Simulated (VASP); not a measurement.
# Settings for BN: optical response with local fields

BN, F-43m (no. 216), 2 atoms in the cell. PBE, dielectric function with local fields from the Dyson equation; PAW potentials N_GW, B_GW (PBE set). VASP 6.6.1.

Wanted: ε at zero frequency, electronic within 1 %; peak of the loss function within 0.4 eV.

Kernel: RPA (Hartree).

POSCAR:
```
BN
1.0
    0.0000000000      1.8130010000      1.8130010000
    1.8130010000      0.0000000000      1.8130010000
    1.8130010000      1.8130010000      0.0000000000
N B
1 1
Direct
    0.2500000000      0.2500000000      0.2500000000
    0.0000000000      0.0000000000      0.0000000000
```

The series start from Cutoff of the response function (eV): 100; Frequency points: 80; Bands in all (NBANDS): 36; k mesh: 6 × 6 × 6. Each series keeps the choices made before it, and each single choice may use up half of a tolerance. Times cover all steps of a run.

## Cutoff of the response function (eV)

| Cutoff of the response function (eV) | ε at zero frequency, electronic | Peak of the loss function (eV) | Time (s) |
|---|---|---|---|
| 25 | 4.813 | 28.27 | 5.7 |
| 50 | 4.628 | 28.35 | 5.7 |
| 100 | 4.597 | 28.37 | 5.8 |
| 150 | 4.488 | 28.40 | 6.2 |
| 200 (reference) | 4.465 | 28.41 | 6.7 |

Chosen: 200; the next looser run is off by more than half of the tolerance, so convergence isn't shown beyond this value.

## Frequency points

| Frequency points | ε at zero frequency, electronic | Peak of the loss function (eV) | Time (s) |
|---|---|---|---|
| 24 | 4.462 | 28.70 | 9.2 |
| 48 | 4.473 | 28.57 | 6.5 |
| 80 (reference) | 4.465 | 28.41 | 6.7 |

Chosen: 48, the loosest value from which every tighter one stays within half of the tolerance.

## Bands in all (NBANDS)

| Bands in all (NBANDS) | ε at zero frequency, electronic | Peak of the loss function (eV) | Time (s) |
|---|---|---|---|
| 20 | 4.467 | 28.63 | 5.0 |
| 36 | 4.473 | 28.57 | 6.5 |
| 68 (reference) | 4.479 | 28.56 | 9.2 |

Chosen: 20.

## k mesh

| k mesh | ε at zero frequency, electronic | Peak of the loss function (eV) | Time (s) |
|---|---|---|---|
| 4 × 4 × 4 | 4.994 | 30.89 | 3.5 |
| 6 × 6 × 6 | 4.467 | 28.63 | 5.0 |
| 8 × 8 × 8 (reference) | 4.384 | 35.72 | 10 |

Chosen: 8 × 8 × 8; the next looser run is off by more than half of the tolerance, so convergence isn't shown beyond this value.

## All choices together

| Input | ε at zero frequency, electronic | Peak of the loss function (eV) | Time (s) |
|---|---|---|---|
| a failed run: with bands, cutoff and frequencies left to the defaults, no response was computed (naive) | 1 | – | 28 |
| chosen settings | 4.384 | 35.72 | 10 |
| reference settings throughout | 4.387 | 35.82 | 27 |

The chosen settings stay within the tolerance of the reference run, but the reference itself isn't shown to be converged in: Cutoff of the response function (eV), k mesh.

## The input

INCAR.step1:
```
SYSTEM = BN
EDIFF = 1E-8
ENCUT = 420
ISMEAR = 0
KPAR = 4
LASPH = .True.
LCHARG = .False.
LWAVE = .True.
PREC = Accurate
SIGMA = 0.02
```

INCAR.step2, as INCAR.step1 but for:
```
- EDIFF = 1E-8
+ ALGO = Exact
+ EDIFF = 1E-7
+ ISTART = 1
+ LOPTICS = .True.
+ NBANDS = 20
+ NEDOS = 2000
+ NELM = 1
```

INCAR.step3:
```
SYSTEM = BN
ALGO = CHI
CSHIFT = 0.3
ENCUT = 420
ENCUTGW = 200
ISMEAR = 0
ISTART = 1
KPAR = 4
LASPH = .True.
LCHARG = .False.
LRPA = .True.
LWAVE = .False.
NBANDS = 20
NOMEGA = 48
PREC = Accurate
SIGMA = 0.02
```

KPOINTS:
```
Automatic mesh
0
Gamma
  8 8 8
  0 0 0
```

Commands (each step's output is kept before the next begins):
```
cat potpaw_PBE.64/N_GW/POTCAR potpaw_PBE.64/B_GW/POTCAR > POTCAR
cp INCAR.step1 INCAR
mpirun -np 4 vasp_std > vasp.out
cp INCAR.step2 INCAR
mpirun -np 4 vasp_std > vasp.out
cp INCAR.step3 INCAR
mpirun -np 4 vasp_std > vasp.out
```

Limits: The 8×8×8 mesh is coarse for a spectrum: peaks stand apart that a denser mesh merges; spectra are compared up to 20 eV.

The chosen input took VASP 6.6.1 10 s on 4 cores (Intel Xeon Platinum 8488C (Sapphire Rapids)), a shared host.
